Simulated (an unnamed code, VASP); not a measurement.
# Cross-check of LaBi between VASP and the unnamed code, part 2 of 2

Aim: how closely do two programs agree when they are given the same cell, functional and k mesh?

VASP 6.6.1 and the unnamed code.

So far: Set-up; VASP: relaxation of cell and atoms, PBEsol, spin-orbit coupling.

The database entry behind the starting cell differs from later determinations by our own check (about 0.2 % short), so it need not match the best structure at ambient conditions.

### 3. The unnamed code: relaxation of cell and atoms, PBEsol, spin-orbit coupling

Level of this step: the unnamed code beside VASP: Kohn-Sham DFT, plane waves, PBEsol, spin-orbit coupling (unnamed code).

The unnamed code runs on its fully relativistic PAW (standard-fr) files.

The same cell, functional, mesh and smearing now go to the unnamed code, which takes its cutoff from its data sets.

File input.yaml:

```yaml
crystal:
  lattice:
    - [0.0, 3.2825, 3.2825]
    - [3.2825, 0.0, 3.2825]
    - [3.2825, 3.2825, 0.0]
  atoms:
    - { symbol: Bi, position: [0.5, 0.5, 0.5] }
    - { symbol: La, position: [0.0, 0.0, 0.0] }
hamiltonian:
  xc: pbesol
  pseudopotentials: { kind: paw_fr }
magnetization:
  noncollinear: true
  spin_orbit: true
kpoints:
  mp_grid: { grid: [10, 10, 10] }
scf:
  occupations: { method: methfessel_paxton, width: 0.15 }
relax:
  f_tol: 0.01
  max_steps: 60
  cell: { stress_tol: 0.05 }
output:
  forces: true
  stress: true
```

Launch:

```bash
$ dft run input.yaml --threads 4 --pin off --max-ram 9216MiB --backend cpu --events-out ev --progress --plain --runs-dir out
```

Numbers of over 12 decimals in the logs are rounded to 6 here.

Output:

```text
Engine: dft, aarch64-unknown-linux-gnu
Pseudopotentials: kind: paw_fr
Pseudopotential: Bi, paw_fr, valence charge 15, recommended cutoff 420 eV (normal), Bi.paw#standard-fr
Pseudopotential: La, paw_fr, valence charge 11, recommended cutoff 420 eV (normal), La.paw#standard-fr
Functional definition: PBEsol
  exchange = pbesol_x
  correlation = pbesol_c
non-collinear run that drives no moment, with spin-orbit: no starting moment large enough to seed its density (crystal.atoms[].spin), no starting occupations that ask for one, no magnetisation constraint and no magnetic field, so the semilocal B_xc is pinned to zero
Crystal: 2 atoms, lattice volume = 70.737 Å³
Basis set: ecut = 420 eV, 1411 PW (Γ), exchange–correlation on 64×64×64 points (8 copies of the dense FFT grid, shifted against one another)
Bands: 34, of which v1, the nominal top of the filled ones, is band 26 counted from 1 (25 counted from 0)
Symmetry: 48 space group operations + 48 with time reversal
Magnetic group: BNS 225.117 (UNI 1619), of the structure as read, at distance tolerance 4.1e-5 Å
k-points: 47 of 1000
Projection manifold: j_resolved (fully-relativistic pseudo-atomic orbitals)
Non-local potential: Bi, projectors of the file, l = 0: 2, l = 1: 4, l = 2: 4, l = 3: 4
Non-local potential: La, projectors of the file, l = 0: 3, l = 1: 4, l = 2: 4, l = 3: 6
PAW form: soft (Blöchl's): semilocal exchange-correlation on the pseudo side does not see the compensation charge
PAW frozen core: Bi, regenerated for the run's functional, and the local potential with it (the file was generated under x = pbe(κ = 0.804, μ = 0.219515), c = pbe(β = 0.066725))
PAW frozen core: La, regenerated for the run's functional, and the local potential with it (the file was generated under x = pbe(κ = 0.804, μ = 0.219515), c = pbe(β = 0.066725))
PAW one-centre angular grid: Bi, 590 points (default); XC on 64 Gauss nodes
PAW one-centre angular grid: La, 590 points (default); XC on 64 Gauss nodes
Initial density: superposition of atomic densities (chi_scale 0.1, normalization cell, long waves kept (reshape's long-wave potential 0.00 eV rms))
Initial wavefunctions: pseudopotential atomic-orbital guess
Functional: x = pbesol(κ = 0.804, μ = 0.123457), c = pbesol(β = 0.046)
SCF iter   1: F=—  HF=-18451.914064 eV  |F-HF|=—  |Δ(HF+E_count)|=         —  Δρ=3.16e-2  dr2=1.28e0  dr2_m=0.00e0 (ungated)  ethr=3.10e-3  |M|=0.00e0 ∫|m|=0.00e0 μB  |m|>n=0.0e0 m-floor=0.0e0 τ_xc=0.0e0  β_m=0.30  ⟨swp⟩=4.1  Hψ=3600  notcnv=0
preconditioner: auto → Kerker (q_TF=auto, 2.309 Å⁻¹)  [metal: Δε(μ)=0.056 eV  Ē_g=14.668 eV  σ=0.150 eV  W_gap=0.30  n_scr=14 (ndim 8)  ℏωp=21.6 eV  f_vac=0.000  D(μ)=0.61/eV (n_scr^D=0)]
spin=Noncollinear: Kerker preconditioning applied to the charge; magnetization (m_x, m_y, m_z) channels mix plain (no charge-response kernel on spin).
SCF iter   2: F=—  HF=-18451.676762 eV  |F-HF|=—  |Δ(HF+E_count)|=   2.37e-1  S|Δr|=    0.00e0  Δρ=2.15e-2  dr2=5.43e-1  dr2_m=0.00e0 (ungated)  ethr=3.10e-3  |M|=0.00e0 ∫|m|=0.00e0 μB  |m|>n=0.0e0 m-floor=0.0e0 τ_xc=0.0e0  β_m=0.56  ⟨swp⟩=3.8  Hψ=1642  notcnv=0  defer=28
SCF iter   3: F=—  HF=-18451.515084 eV  |F-HF|=—  |Δ(HF+E_count)|=   1.62e-1  S|Δr|=    0.00e0  Δρ=5.12e-3  dr2=2.20e-2  dr2_m=0.00e0 (ungated)  ethr=2.09e-3  |M|=0.00e0 ∫|m|=0.00e0 μB  |m|>n=0.0e0 m-floor=0.0e0 τ_xc=0.0e0  β_m=0.70  ⟨swp⟩=3.3  Hψ=1655  notcnv=0  defer=28
SCF iter   4: F=—  HF=-18451.512423 eV  |F-HF|=—  |Δ(HF+E_count)|=   2.66e-3  S|Δr|=    0.00e0  Δρ=1.40e-3  dr2=2.22e-3  dr2_m=0.00e0 (ungated)  ethr=8.47e-5  |M|=0.00e0 ∫|m|=0.00e0 μB  |m|>n=0.0e0 m-floor=0.0e0 τ_xc=0.0e0  β_m=0.79  ⟨swp⟩=3.3  Hψ=1640  notcnv=0  defer=34
SCF iter   5: F=—  HF=-18451.512330 eV  |F-HF|=—  |Δ(HF+E_count)|=   9.26e-5  S|Δr|=    0.00e0  Δρ=5.47e-4  dr2=4.47e-4  dr2_m=0.00e0 (ungated)  ethr=8.54e-6  |M|=0.00e0 ∫|m|=0.00e0 μB  |m|>n=0.0e0 m-floor=0.0e0 τ_xc=0.0e0  β_m=0.90  ⟨swp⟩=1.0  Hψ=797  notcnv=0  defer=34
SCF iter   6: F=—  HF=-18451.512291 eV  |F-HF|=—  |Δ(HF+E_count)|=   3.88e-5  S|Δr|=    0.00e0  Δρ=8.20e-5  dr2=6.01e-6  dr2_m=0.00e0 (ungated)  ethr=1.72e-6  |M|=0.00e0 ∫|m|=0.00e0 μB  |m|>n=0.0e0 m-floor=0.0e0 τ_xc=0.0e0  β_m=0.95  ⟨swp⟩=2.0  Hψ=1226  notcnv=0  defer=34
SCF iter   7: F=—  HF=-18451.512292 eV  |F-HF|=—  |Δ(HF+E_count)|=   5.54e-8  S|Δr|=    0.00e0  Δρ=2.07e-5  dr2=5.12e-7  dr2_m=0.00e0 (ungated)  ethr=2.31e-8  |M|=0.00e0 ∫|m|=0.00e0 μB  |m|>n=0.0e0 m-floor=0.0e0 τ_xc=0.0e0  β_m=0.97  ⟨swp⟩=2.0  Hψ=1388  notcnv=0  defer=34
SCF iter   8: F=-18451.512292 eV  HF=-18451.512292 eV  |F-HF|=5.29e-9  |Δ(HF+E_count)|=   2.69e-9  S|Δr|=    0.00e0  Δρ=4.10e-6  dr2=9.40e-9  dr2_m=0.00e0 (ungated)  ethr=3.85e-10  |M|=0.00e0 ∫|m|=0.00e0 μB  |m|>n=0.0e0 m-floor=0.0e0 τ_xc=0.0e0  ⟨swp⟩=5.0  Hψ=2982  notcnv=0
SCF 1 converged in 8 iterations: F = -18451.512292 eV  dr2 = 9.40e-9
  greatest PAW one-centre occupation: 0.985 electrons in one spin orbital (limit 2), on the Bi atom at site 0 (counted from 0), in its partial waves of l = 2
relax step   1: F+E_penalty+E_count = -18451.51229154 eV  Δ(F+E_penalty+E_count) = +0.000e0 eV  max|allowed force component| = 2.787e-29 eV/Å  Δτ_max = 0.0000 Å  P = -0.547 GPa  Ω = 70.737 Å³  (8 SCF iters, dr2 threshold 1.00e-7 eV, accepted)
[...]
relax step   2: F+E_penalty+E_count = -18451.51326652 eV  Δ(F+E_penalty+E_count) = -9.750e-4 eV  max|allowed force component| = 2.851e-29 eV/Å  Δτ_max = 0.0000 Å  P = +0.320 GPa  Ω = 69.567 Å³  energy of the carried Pulay correction = +9.587e-5 eV  (5 SCF iters, dr2 threshold 2.00e-7 eV, accepted)
[...]
relax step   3: F+E_penalty+E_count = -18451.51364635 eV  Δ(F+E_penalty+E_count) = -3.798e-4 eV  max|allowed force component| = 1.473e-29 eV/Å  Δτ_max = 0.0000 Å  P = -0.006 GPa  Ω = 69.994 Å³  energy of the carried Pulay correction = +6.070e-5 eV  (4 SCF iters, dr2 threshold 2.00e-7 eV, accepted)
[...]
relax step   4: F+E_penalty+E_count = -18451.51358739 eV  Δ(F+E_penalty+E_count) = +5.896e-5 eV  max|allowed force component| = 2.455e-29 eV/Å  Δτ_max = 0.0000 Å  P = -0.006 GPa  Ω = 69.994 Å³  stress off target by 5.54e-3 GPa  SCF on the basis re-selected at this cell (its energy is not comparable with the rows above)  (7 SCF iters)
basis re-selected at this cell: Δ(F+E_penalty+E_count) = +5.896e-5 eV, ΔP = +0.000 GPa vs the last step (what re-selecting the basis moved, of the pressure what is left beyond the Pulay correction that the steps carried, after the strain that the cell walked since its last selection, with what the two solves' SCF thresholds leave and, on support functions, any second-order correction that the steps lacked; it is no m [...]
SCF converged after 7 iterations
Stability not checked: this state was not tested for a lower state beside it, because cold or Methfessel-Paxton smearing, or corrected tetrahedra, fill the levels in a way that the test cannot read (fill_not_monotonic; see scf.lower_state_search)
Magnetization: |M| = 0.0000 μB,  M = (+0.0000, +0.0000, +0.0000) μB
Absolute magnetization: 0.0000 μB (∫|m|)
  site 0: m = (+0.0000, +0.0000, +0.0000) μB, |m| = 0.0000 μB  (R = 1.35 Å)
  site 1: m = (+0.0000, +0.0000, +0.0000) μB, |m| = 0.0000 μB  (R = 1.35 Å)
Free energy (F): -18451.513587 eV
Harris-Foulkes:  -18451.513587 eV  (|F-HF|=7.28e-12)
Internal energy: -18451.513885 eV  (E = F + TS)
E sigma→0 (E₀):  -18451.513662 eV
Entropy (-TS):   0.000298 eV (0.149 meV/atom)
Fermi energy:    10.507392 eV
--- Per-component energies (eV) ---
  E_band       = -140.581247
  E_kinetic    = 497.915999
  E_local      = -1932.039359  (includes V_loc(G=0)·N_el)
  E_nonlocal   = 657.480514
  E_hartree    = 641.032141
  E_xc         = -288.552351
  E_vxc        = -291.305090  (∫ρ·V_xc dr)
  E_paw        = -15885.955785  (= ΣΔE_a)
  E_vpaw       = -354.697220  (= ΣTr[D̂ρ^β])
  E_aug_tail   = -0.000413  (compensation charges beyond the density's cutoff)
  E_ewald      = -2141.667193
  E_core_change = 0.272563  (= ΣΔE_core)
  E_smearing   = 0.000298  (= −TS)
  E_closure    = -0.000000  (closes the sum)
  Σ components = -18451.513587   (vs F -18451.513587, Δ=0.00e0)
--- Forces (eV/Å), atoms counted from 1 ---
  atom   1  Bi     0.00000000     0.00000000     0.00000000
  atom   2  La    -0.00000000    -0.00000000     0.00000000
  max |Σ_I F_I| component: 4.77e-29 eV/Å
--- Stress (GPa, compression-positive) ---
       -0.005543      -0.000000       0.000000
       -0.000000      -0.005543      -0.000000
       -0.000000       0.000000      -0.005543
  P = ⅓ Tr σ = -0.0055 GPa (-0.055 kbar)
--- Relaxed structure (3 steps of the walk, 3 accepted, 1 SCFs on fresh bases) ---
  F+E_penalty+E_count = -18451.51358739 eV   max|allowed force component| = 2.455e-29 eV/Å   (the final SCF, on the basis selected at the relaxed cell)
  cell:  # Å, volume = 69.9940 Å³
    - [0, 3.270972, 3.270972]
    - [3.270972, 0, 3.270972]
    - [3.270972, 3.270972, 0]
  atoms:
    - { symbol: Bi, position: [0.5, 0.5, 0.5] }
    - { symbol: La, position: [0, 0, 0] }
```

The job ended after 2.8 min (4 threads of Arm Neoverse N1, shared host; peak memory 0.75 GiB; 2.3 min of CPU time).

### 4. Differences

Known differences besides the PAW data sets themselves: spin-orbit coupling enters by fully relativistic files in the unnamed code and inside the spheres in VASP; both relaxations stop at a tolerance, which leaves soft axes loose, and VASP keeps its plane-wave basis; the cutoff is 420 eV in the unnamed code and 450 eV in VASP; the unnamed code makes its cores anew for this functional, VASP keeps those of its PBE data sets; the unnamed code adds a Pulay correction to the stress that steers its cell, VASP none. Total energies have different zeros and are not compared.

Both answers:

| quantity | unnamed code | VASP | difference |
| --- | --- | --- | --- |
| volume (Å³) | 69.99 | 70.04 | -0.06 % |
| edge a after relaxation, in the typed setting (Å) | 4.626 | 4.627 | -0.02 % |

The walks stopped with -0.01 GPa left in the unnamed code and -0.03 GPa in VASP; each walk ends within a tolerance, so the volume difference is uncertain by about these residues over the bulk modulus, most in soft cells.

### 5. Outcome

```json
{
 "difference in volume (relaxation of cell and atoms, PBEsol, spin-orbit coupling)": "-0.060 %"
}
```

What this shows: The difference in volume is -0.060 % (relaxation of cell and atoms, PBEsol, spin-orbit coupling), within the 1.2 % picked in this series as the mark of a large difference, as far as the stopping tolerances let one tell. Differences of this kind measure data sets and numerical settings, not the functional's error against experiment.

[Lines on the potential files, build, host, timing and source positions are cut from VASP's logs without a mark.]

[Logs are printed without paths, hosts, clocks, repeated set-up lines and the standing remarks that a program may print on its own settings, such as how far it seeks lower states.]

[Hosts, paths, dates, database ids (printed as entryN), source tags and the programs' standing remarks are cut or masked in the printed files.]
